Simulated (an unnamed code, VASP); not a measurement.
# TiClO: VASP beside the unnamed code, part 2 of 2

Aim: how closely do two programs agree when they are given the same cell, functional and k mesh? The cell is taken from a series of runs on this material, whose earlier steps may have relaxed, scaled, displaced or heated it; both programs get it as it stands.

VASP 6.6.1 and the unnamed code.

So far: The structure; the unnamed code: single point, HSE06.

In doubt: where a d or f shell is part filled, a hybrid can land on a higher state (step 2), so the values of those runs are not to be relied on.

## 3. VASP: single point, HSE06

Level of this step: HSE06, spin-polarised from a ferromagnetic start; plane waves and PAW (Ti_sv, Cl, O) (VASP).

The same cell, functional, mesh and smearing now go to VASP, with its own data sets.

Lines of VASP's logs that name or quote its potential files are left out.

The run reads the wave functions of an earlier VASP run, which isn't shown here.

INCAR

```
SYSTEM = TiClO
PREC = Accurate
ENCUT = 520
EDIFF = 1E-06
NELM = 100
ISMEAR = -1
SIGMA = 0.01
LREAL = .FALSE.
ALGO = Normal
LHFCALC = .TRUE.
AEXX = 0.25
GGA = PE
HFSCREEN = 0.208
LASPH = .TRUE.
NBANDS = 35
ISPIN = 2
MAGMOM = 0.69 0.69 0.01 0.01 -0.01 -0.01
LMAXMIX = 4
PRECFOCK = Fast
LORBIT = 11
LWAVE = .FALSE.
LCHARG = .FALSE.
KPAR = 2
NCORE = 4
ISIF = 2
```

POSCAR

```
TiClO
1.0
    3.3800000000      0.0000000000      0.0000000000
    0.0000000000      3.7900000000      0.0000000000
    0.0000000000      0.0000000000      8.0300000000
Ti Cl O
2 2 2
Direct
    0.5000000000      0.0000000000      0.8780000000
    0.0000000000      0.5000000000      0.1220000000
    0.0000000000      0.0000000000      0.6800000000
    0.5000000000      0.5000000000      0.3200000000
    0.0000000000      0.0000000000      0.0650000000
    0.5000000000      0.5000000000      0.9350000000
```

KPOINTS

```
Automatic mesh
0
Gamma
4 3 2
0 0 0
```

The projector-augmented-wave data sets are Ti_sv, Cl and O (PBE family, release 64).

Command:

```console
mpirun -np 8 vasp_std
```

Numbers of over 12 decimals in the logs are rounded to 6 here.

Log:

```text
[banner, memory and clock lines left out]
running    8 mpi-ranks, on    1 nodes
 distrk:  each k-point on    4 cores,    2 groups
 distr:  one band on    4 cores,    1 groups

 POSCAR found type information on POSCAR TiClO
 POSCAR found :  3 types and       6 ions
 LDA part: xc-table for (Slater+PW92), standard interpolation
 found WAVECAR, reading the header
 POSCAR, INCAR and KPOINTS ok, starting setup
 FFT: planning ... GRIDC
 FFT: planning ... GRID_SOFT
 FFT: planning ... GRID
 reading WAVECAR
 the WAVECAR file was read successfully
 initial charge from wavefunction
 entering main loop
       N       E                     dE             d eps       ncg     rms          rms(c)
DAV:   1    -0.532612151887E+02   -0.53261E+02   -0.19056E+00  1841   0.112E+01    0.336E+00
DAV:   2    -0.536059697257E+02   -0.34475E+00   -0.54101E-01  2116   0.685E+00    0.221E+00
DAV:   3    -0.537700047198E+02   -0.16403E+00   -0.20319E-01  2223   0.266E+00    0.141E+00
DAV:   4    -0.537613969180E+02    0.86078E-02   -0.20564E-02  2189   0.136E+00    0.896E-01
DAV:   5    -0.537578509400E+02    0.35460E-02   -0.65635E-03  2316   0.646E-01    0.548E-01
DAV:   6    -0.537568415237E+02    0.10094E-02   -0.14136E-03  2405   0.308E-01    0.323E-01
DAV:   7    -0.537564576849E+02    0.38384E-03   -0.51263E-04  2474   0.164E-01    0.197E-01
DAV:   8    -0.537563315126E+02    0.12617E-03   -0.11581E-04  2394   0.930E-02    0.121E-01
DAV:   9    -0.537562809284E+02    0.50584E-04   -0.37187E-05  2403   0.548E-02    0.726E-02
DAV:  10    -0.537562672855E+02    0.13643E-04   -0.10961E-05  2286   0.290E-02    0.430E-02
DAV:  11    -0.537562637867E+02    0.34988E-05   -0.43093E-06  1753   0.160E-02    0.256E-02
DAV:  12    -0.537562636956E+02    0.91062E-07   -0.28851E-06  1371   0.106E-02
   1 F= -.53756264E+02 E0= -.53756264E+02  d E =-.306620E-13  mag=     2.0000
```

From OUTCAR (step 3):

```text
ion  position               nearest neighbor table
   1  0.500  0.000  0.878-   6 1.95   6 1.95   5 2.26   5 2.26   3 2.32   3 2.32
   2  0.000  0.500  0.122-   5 1.95   5 1.95   6 2.26   6 2.26   4 2.32   4 2.32
   3  0.000  0.000  0.680-   1 2.32   1 2.32
   4  0.500  0.500  0.320-   2 2.32   2 2.32
   5  0.000  0.000  0.065-   2 1.95   2 1.95   1 2.26   1 2.26
   6  0.500  0.500  0.935-   1 1.95   1 1.95   2 2.26   2 2.26

  LATTYP: Found a simple orthorhombic cell.
 ALAT       =     3.3800000000
 B/A-ratio  =     1.1213017751
 C/A-ratio  =     2.3757396450

 Subroutine GETGRP returns: Found  8 space group operations
 (whereof  4 operations were pure point group operations)

The static configuration has the point symmetry C_2v.
 The point group associated with its full space group is D_2h.

 Found     12 irreducible k-points:

   k-points           NKPTS =     12   k-points in BZ     NKDIM =     24   number of bands    NBANDS=     35

   dimension x,y,z NGX =    28 NGY =   28 NGZ =   60
   dimension x,y,z NGXF=    56 NGYF=   56 NGZF=  120

   ENCUT  =  520.0 eV  38.22 Ry    6.18 a.u.   6.28  7.05 14.93*2*pi/ulx,y,z

   NELECT =      50.0000    total number of electrons

 k-points in reciprocal lattice and weights: Automatic mesh
   0.00000000  0.00000000  0.00000000       0.042
   0.25000000  0.00000000  0.00000000       0.083
   0.50000000  0.00000000  0.00000000       0.042
   0.00000000  0.33333333  0.00000000       0.083
   0.25000000  0.33333333  0.00000000       0.167
   0.50000000  0.33333333  0.00000000       0.083
   0.00000000  0.00000000  0.50000000       0.042
   0.25000000  0.00000000  0.50000000       0.083
   0.50000000  0.00000000  0.50000000       0.042
   0.00000000  0.33333333  0.50000000       0.083
   0.25000000  0.33333333  0.50000000       0.167
   0.50000000  0.33333333  0.50000000       0.083

  exchange ACFDT corr.  =         0.00000000  see jH, gK, PRB 81, 115126

 average (electrostatic) potential at core
       1 -71.5037       2 -71.5037       3 -87.8554       4 -87.8554       5 -65.2459
       6 -65.2459

 E-fermi :   4.0424

 spin component 1
 k-point     1 :       0.0000    0.0000    0.0000
  band No.  band energies     occupation
    ...
     22       0.1362      1.00000
     23       0.3448      1.00000
     24       0.7581      1.00000
     25       2.9156      1.00000
     26       3.0510      1.00000
     27       5.8724      0.00000
     28       6.8355      0.00000
     29       7.6562      0.00000
     30       7.7957      0.00000
     31       8.2547      0.00000
    ...

 k-point     2 :       0.2500    0.0000    0.0000
  band No.  band energies     occupation
    ...
     22       0.1143      1.00000
     23       0.1889      1.00000
     24       0.2680      1.00000
     25       3.5057      1.00000
     26       3.5388      1.00000
     27       5.9950      0.00000
     28       6.5430      0.00000
     29       7.3344      0.00000
     30       7.5835      0.00000
     31       8.1370      0.00000
    ...

 k-point     3 :       0.5000    0.0000    0.0000
  band No.  band energies     occupation
    ...
     22      -0.0261      1.00000
     23       0.3644      1.00000
     24       0.3644      1.00000
     25       3.7559      1.00000
     26       3.7559      1.00000
     27       6.2640      0.00000
     28       6.2640      0.00000
     29       7.1099      0.00000
     30       7.1099      0.00000
     31       8.3432      0.00000
    ...

 k-point     4 :       0.0000    0.3333    0.0000
  band No.  band energies     occupation
    ...
     22      -0.1688      1.00000
     23       0.0685      1.00000
     24       0.3974      1.00000
     25       2.9322      1.00000
     26       2.9440      1.00000
     27       7.1411      0.00000
     28       7.1522      0.00000
     29       7.1564      0.00000
     30       7.2564      0.00000
     31       8.7084      0.00000
    ...

 k-point     5 :       0.2500    0.3333    0.0000
  band No.  band energies     occupation
    ...
     22      -0.3662      1.00000
     23       0.1794      1.00000
     24       0.1846      1.00000
     25       3.4868      1.00000
     26       3.4932      1.00000
     27       6.7959      0.00000
     28       6.7994      0.00000
     29       7.0784      0.00000
     30       7.2448      0.00000
     31       8.3434      0.00000
    ...

 k-point     6 :       0.5000    0.3333    0.0000
  band No.  band energies     occupation
    ...
     22      -0.6466      1.00000
     23       0.1288      1.00000
     24       0.1288      1.00000
     25       3.7471      1.00000
     26       3.7471      1.00000
     27       6.4712      0.00000
     28       6.4712      0.00000
     29       7.2149      0.00000
     30       7.2149      0.00000
     31       8.8197      0.00000
    ...

  Total        4.1925731     -0.5377229      2.7882562      0.0000000      0.0000000      0.0000000
  in kB       65.3009902     -8.3752484     43.4281978      0.0000000      0.0000000      0.0000000
  external PRESSURE =      33.4513132 kB  Pullay stress =       0.0000000 kB

  energy-cutoff  :      520.00
  volume of cell :      102.87
      direct lattice vectors                 reciprocal lattice vectors
     3.380000000  0.000000000  0.000000000     0.295857988  0.000000000  0.000000000
     0.000000000  3.790000000  0.000000000     0.000000000  0.263852243  0.000000000
     0.000000000  0.000000000  8.030000000     0.000000000  0.000000000  0.124533001

 POSITION                                       TOTAL-FORCE (eV/Angst)
 -----------------------------------------------------------------------------------
      1.69000      0.00000      7.05034         0.000000      0.000000      1.442683
      0.00000      1.89500      0.97966         0.000000      0.000000     -1.442683
      0.00000      0.00000      5.46040         0.000000      0.000000     -1.106446
      1.69000      1.89500      2.56960         0.000000      0.000000      1.106446
      0.00000      0.00000      0.52195         0.000000      0.000000     -0.515223
      1.69000      1.89500      7.50805         0.000000      0.000000      0.515223
 -----------------------------------------------------------------------------------
    total drift:                                0.000000      0.000000      0.000030

  FREE ENERGIE OF THE ION-ELECTRON SYSTEM (eV)
  ---------------------------------------------------
  free  energy   TOTEN  =       -53.7562636956 eV

  energy  without entropy=      -53.7562636956  energy(sigma->0) =      -53.75626370

 total charge
# of ion       s       p       d       tot
------------------------------------------
    1        2.173   6.192   1.799  10.164
    2        2.173   6.192   1.799  10.164
    3        1.595   3.612   0.000   5.207
    4        1.595   3.612   0.000   5.207
    5        1.566   3.545   0.000   5.111
    6        1.566   3.545   0.000   5.111
--------------------------------------------------
tot         10.668  26.697   3.598  40.963

 magnetization (x)
# of ion       s       p       d       tot
------------------------------------------
    1        0.008   0.006   0.879   0.894
    2        0.008   0.006   0.879   0.894
    3       -0.000  -0.001   0.000  -0.002
    4       -0.000  -0.001   0.000  -0.002
    5       -0.001  -0.013   0.000  -0.014
    6       -0.001  -0.013   0.000  -0.014
--------------------------------------------------
tot          0.012  -0.016   1.759   1.755

[... 6 further parts left out ...]
```

The magnetic state follows from one typed start and may not be the lowest. The k-mesh is coarse for exact exchange; levels may shift by about 0.1 eV on a finer one.

## 4. Differences

Known differences besides the potentials themselves: exact exchange at q = 0 is treated differently, which shows on coarse meshes; VASP keeps PBE cores, the unnamed code makes them for the functional; the cutoff is 420 eV in the unnamed code and 520 eV in VASP; VASP takes a coarser grid for exact exchange (PRECFOCK = Fast); site moments are counted in spheres of each program's own size. Total energies have different zeros and are not compared.

The two programs side by side:

| quantity | unnamed code | VASP | difference |
| --- | --- | --- | --- |
| gap on the k mesh (eV) | 2.143 | 2.116 | +0.026 |
| total moment (μB) | 2.00 | 2.00 | 0.00 |
| moment on Ti1 (μB) | 0.69 | 0.89 | -0.21 |
| moment on Ti2 (μB) | 0.69 | 0.89 | -0.21 |

Forces (eV/Å; atoms numbered as in POSCAR):

```csv
atom,"unnamed code x, y, z","VASP x, y, z"
Ti1,"0.000, 0.000, 1.485","0.000, 0.000, 1.443"
Ti2,"0.000, 0.000, -1.485","0.000, 0.000, -1.443"
Cl3,"0.000, 0.000, -1.109","0.000, 0.000, -1.106"
Cl4,"0.000, 0.000, 1.109","0.000, 0.000, 1.106"
O5,"0.000, 0.000, -0.525","0.000, 0.000, -0.515"
O6,"0.000, 0.000, 0.525","0.000, 0.000, 0.515"
```

The forces differ by 14 meV/Å r.m.s., which is 2.3 % of the r.m.s. force of 0.630 eV/Å (both taken over all components). A gap on the mesh is an upper bound, since the band edges may lie between its points.

## 5. Summary of results

| Quantity | Value |
| --- | --- |
| r.m.s. force difference (single point, HSE06) | 2.3 % of the r.m.s. force |

What this shows: The r.m.s. force difference is 2.3 % of the r.m.s. force (single point, HSE06), within the 3 % picked in this series as the mark of a large difference. Such differences can come from data sets, numerical settings and the points named under the comparisons, not from the functional's error against experiment.

[Lines on the potential files, build, host, timing and source positions are cut from VASP's logs without a mark.]

[Logs are printed without paths, hosts, clocks, repeated set-up lines and the standing remarks that a program may print on its own settings, such as how far it seeks lower states.]

[Hosts, paths, dates, database ids (printed as entryN), source tags and the programs' standing remarks are cut or masked in the printed files.]

[VASP runs that did not converge can be left out without a line of their own.]
